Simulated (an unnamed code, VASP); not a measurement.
# HfS2 in two plane-wave programs, part 3 of 3

One calculation is typed for both programs; each brings its own data sets. How far apart do they land? Of the first pair: The structure shown is the start of the unnamed-code relaxation below; VASP solves that cell, so the two are compared at the walk's first step.

VASP 6.6.1 and the unnamed code.

So far. Step 7 (VASP: single point, PBE, spin-orbit coupling, cell …): The run ends at a pressure of -0.35 GPa, with forces up to 0.051 eV/Å.

## 9. The unnamed code: relaxation, PBE, spin-orbit coupling

Level of this step: the unnamed code beside VASP: Kohn-Sham DFT, plane waves, PBE, spin-orbit coupling (unnamed code).

The two programs are compared at the cell with which this relaxation starts, whose forces are those of its first step. The cell compared in this pair holds 80.31 Å³, against 77.94 Å³ for the pair before.

The structure compared here is the start of the unnamed-code relaxation; VASP solves that cell, so the two are compared at the walk's first step.

input.yaml

```yaml
crystal:
  lattice:
    - [3.6677297448, 0.0, 0.0]
    - [-1.8338648724, 3.1763471332, 0.0]
    - [0.0, 0.0, 6.8936687824]
  atoms:
    - { symbol: Hf, position: [0.0, 0.0, 0.0] }
    - { symbol: S, position: [0.6666666667, 0.3333333333, 0.7891355633] }
    - { symbol: S, position: [0.3333333333, 0.6666666667, 0.2108644367] }
kpoints:
  mp_grid: { grid: [9, 9, 4] }
hamiltonian:
  xc: pbe
  pseudopotentials: { kind: paw_fr }
scf:
  occupations: { method: fixed }
output:
  forces: true
  stress: true
  eigenvalues: true
magnetization:
  noncollinear: true
  spin_orbit: true
relax:
  adjacent_minimum: "off"
  f_tol: 0.001
  max_steps: 60
  cell: { stress_tol: 0.01, fix: [volume] }
```

Started as:

```console
$ dft run input.yaml --threads 4 --pin off --max-ram 14336MiB --backend cpu --events-out ev --progress --plain --runs-dir out
```

Numbers of over 12 decimals in the logs are rounded to 6 here.

Output:

```text
[...]
Crystal: 3 atoms, lattice volume = 80.311 Å³
Basis set: ecut = 420 eV, 1523 PW (Γ), exchange–correlation on 50×50×96 points (8 copies of the dense FFT grid, shifted against one another)
Bands: 46, of which v1, the nominal top of the filled ones, is band 38 counted from 1 (37 counted from 0)
Symmetry: 12 space group operations + 12 with time reversal
[...]
--- Relaxed structure (5 steps of the walk, 5 accepted, 1 SCFs on fresh bases) ---
[...]
cell:  # Å, volume = 80.3111 Å³
    - [3.650044, 0, 1.9730963444499405e-18]
    - [-1.825022, 3.161030, -9.865481722249723e-19]
    - [3.708526423931169e-18, 0, 6.960637]
  atoms:
    - { symbol: Hf, position: [0, 0, 0] }
    - { symbol: S, position: [0.666667, 0.333333, 0.792220] }
    - { symbol: S, position: [0.333333, 0.666667, 0.207780] }
[key lines of the parts left out:]
SCF converged after 7 iterations
Magnetization: |M| = 0.0000 μB,  M = (+0.0000, +0.0000, +0.0000) μB
Free energy (F): -17548.848781 eV
Fermi energy:    6.448691 eV
P = ⅓ Tr σ = -0.0251 GPa (-0.251 kbar)
```

Wall time 44 s (4 threads of Arm Neoverse V1, shared host); peak memory 0.76 GiB.

## 10. VASP: single point, PBE, spin-orbit coupling, start cell, pair 3

The same cell, functional and mesh now go to VASP, with its own data sets.

INCAR

```
SYSTEM = HfS2
PREC = Accurate
ENCUT = 400
EDIFF = 1E-06
NELM = 200
ISMEAR = 0
SIGMA = 0.01
LREAL = .FALSE.
ALGO = Normal
GGA = PE
LNONCOLLINEAR = .TRUE.
MAGMOM = 0 0 0 0 0 0 0 0 0
NBANDS = 34
GGA_COMPAT = .FALSE.
LASPH = .TRUE.
LSORBIT = .TRUE.
LMAXMIX = 4
LORBIT = 11
LWAVE = .FALSE.
LCHARG = .FALSE.
ISIF = 2
EFERMI = MIDGAP
KPAR = 2
```

POSCAR

```
HfS2
1.0
    3.6677300000      0.0000000000      0.0000000000
   -1.8338650000      3.1763470000      0.0000000000
    0.0000000000      0.0000000000      6.8936690000
Hf S
1 2
Direct
    0.0000000000      0.0000000000      0.0000000000
    0.6666666142      0.3333332284      0.7891355097
    0.3333333858      0.6666667716      0.2108644903
```

KPOINTS

```
Automatic mesh
0
Gamma
9 9 4
0 0 0
```

Potentials, in the order of the species: Hf_pv and S (PBE family, release 64).

Started as:

```console
$ mpirun -np 2 vasp_ncl
```

Output:

```text
[... set-up lines as in an earlier step ...]
 entering main loop
       N       E                     dE             d eps       ncg     rms          rms(c)
DAV:   1     0.992488660635E+02    0.99249E+02   -0.91204E+03  3132   0.923E+02
DAV:   2    -0.177458119637E+02   -0.11699E+03   -0.11204E+03  3774   0.236E+02
DAV:   3    -0.253509571523E+02   -0.76051E+01   -0.75366E+01  3744   0.527E+01
DAV:   4    -0.255160721987E+02   -0.16512E+00   -0.16490E+00  4036   0.897E+00
[...]
DAV:  14    -0.235743360979E+02   -0.24357E-05   -0.12663E-05  3552   0.206E-02    0.112E-02
DAV:  15    -0.235743376818E+02   -0.15839E-05   -0.20315E-06  3312   0.103E-02    0.653E-03
DAV:  16    -0.235743378097E+02   -0.12790E-06   -0.13718E-07  2258   0.250E-03
   1 F= -.23574338E+02 E0= -.23574338E+02  d E =0.000000E+00  mag=     0.0000    -0.0000     0.0000
```

From OUTCAR (step 10):

```text
  Total       -0.8316150     -0.8316149     -0.6840655      0.0000000      0.0000000      0.0000000
  in kB      -16.5904128    -16.5904091    -13.6468534      0.0000000      0.0000000      0.0000000
  external PRESSURE =     -15.6092251 kB  Pullay stress =       0.0000000 kB

 POSITION                                       TOTAL-FORCE (eV/Angst)
 -----------------------------------------------------------------------------------
      0.00000      0.00000      0.00000        -0.000000      0.000000      0.000000
      1.83386      1.05878      5.44004         0.000000     -0.000000      0.224118
      0.00000      2.11756      1.45363        -0.000000      0.000000     -0.224118
 -----------------------------------------------------------------------------------
    total drift:                               -0.000000      0.000000     -0.000000

  FREE ENERGIE OF THE ION-ELECTRON SYSTEM (eV)
  ---------------------------------------------------
  free  energy   TOTEN  =       -23.5743378097 eV

  energy  without entropy=      -23.5743378097  energy(sigma->0) =      -23.57433781

 magnetization (x)
# of ion       s       p       d       tot
------------------------------------------
    1        0.000  -0.000   0.000  -0.000
    2        0.000   0.000   0.000   0.000
    3        0.000   0.000   0.000   0.000
--------------------------------------------------
tot          0.000  -0.000   0.000  -0.000

 magnetization (y)
# of ion       s       p       d       tot
------------------------------------------
    1        0.000   0.000   0.000   0.000
    2       -0.000   0.000   0.000  -0.000
    3       -0.000   0.000   0.000  -0.000
--------------------------------------------------
tot         -0.000   0.000   0.000  -0.000

[... 2 parts as in an earlier step ...]

[... 2 further parts left out ...]
[key lines of the parts left out:]
E-fermi :   2.2503
```

The run ends at a pressure of -1.56 GPa, with forces up to 0.22 eV/Å.

## 11. Differences

What differs besides the data sets and the points named for the pairs above, as far as they apply: the data sets hold 38 valence electrons in the unnamed code (on its fully relativistic PAW (standard-fr) files) and 22 in VASP. Total energies have different zeros and are not compared.

Forces (eV/Å; atoms numbered as in POSCAR):

```csv
atom,"unnamed code x, y, z","VASP x, y, z"
Hf1,"0.000, 0.000, 0.000","0.000, 0.000, 0.000"
S2,"0.000, 0.000, 0.176","0.000, 0.000, 0.224"
S3,"0.000, 0.000, -0.176","0.000, 0.000, -0.224"
```

The forces differ by 23 meV/Å r.m.s., which is 21.7 % of the r.m.s. force of 0.106 eV/Å (both taken over all components).

## 12. Summary of results

```yaml
r_m_s_force_difference_single_point_pbe_spin_orbit_coupling_start_cell_pair_1: 23 meV/Å
r_m_s_force_difference_single_point_pbe_spin_orbit_coupling_cell_relaxed_in_part_pair_2: 24 meV/Å
r_m_s_force_difference_single_point_pbe_spin_orbit_coupling_start_cell_pair_3: 23 meV/Å
```

In words: The r.m.s. force difference is 24 meV/Å (single point, PBE, spin-orbit coupling, cell relaxed in part, pair 2), beyond the 12 meV/Å picked in this series as the mark of a large difference. The data sets hold unlike numbers of valence electrons (38 in the unnamed code and 22 in VASP), so part of the differences may come from the potentials. For single point, PBE, spin-orbit coupling, start cell, pair 1, no further run moves any of the tabulated differences by more than a quarter of its size. What causes the difference of the single point, PBE, spin-orbit coupling, cell relaxed in part, pair 2 pair stays open here. What causes the difference of the single point, PBE, spin-orbit coupling, start cell, pair 3 pair stays open here. 2 further pairs of this series are not shown here. Such differences can come from data sets, numerical settings and the points named under the comparisons, not from the functional's error against experiment.

[Lines on the potential files, build, host, timing and source positions are cut from VASP's logs without a mark.]

[Logs are printed without paths, hosts, clocks, repeated set-up lines and the standing remarks that a program may print on its own settings, such as how far it seeks lower states.]

[Hosts, paths, dates, database ids (printed as entryN), source tags and the programs' standing remarks are cut or masked in the printed files.]

[VASP runs that did not converge can be left out without a line of their own.]
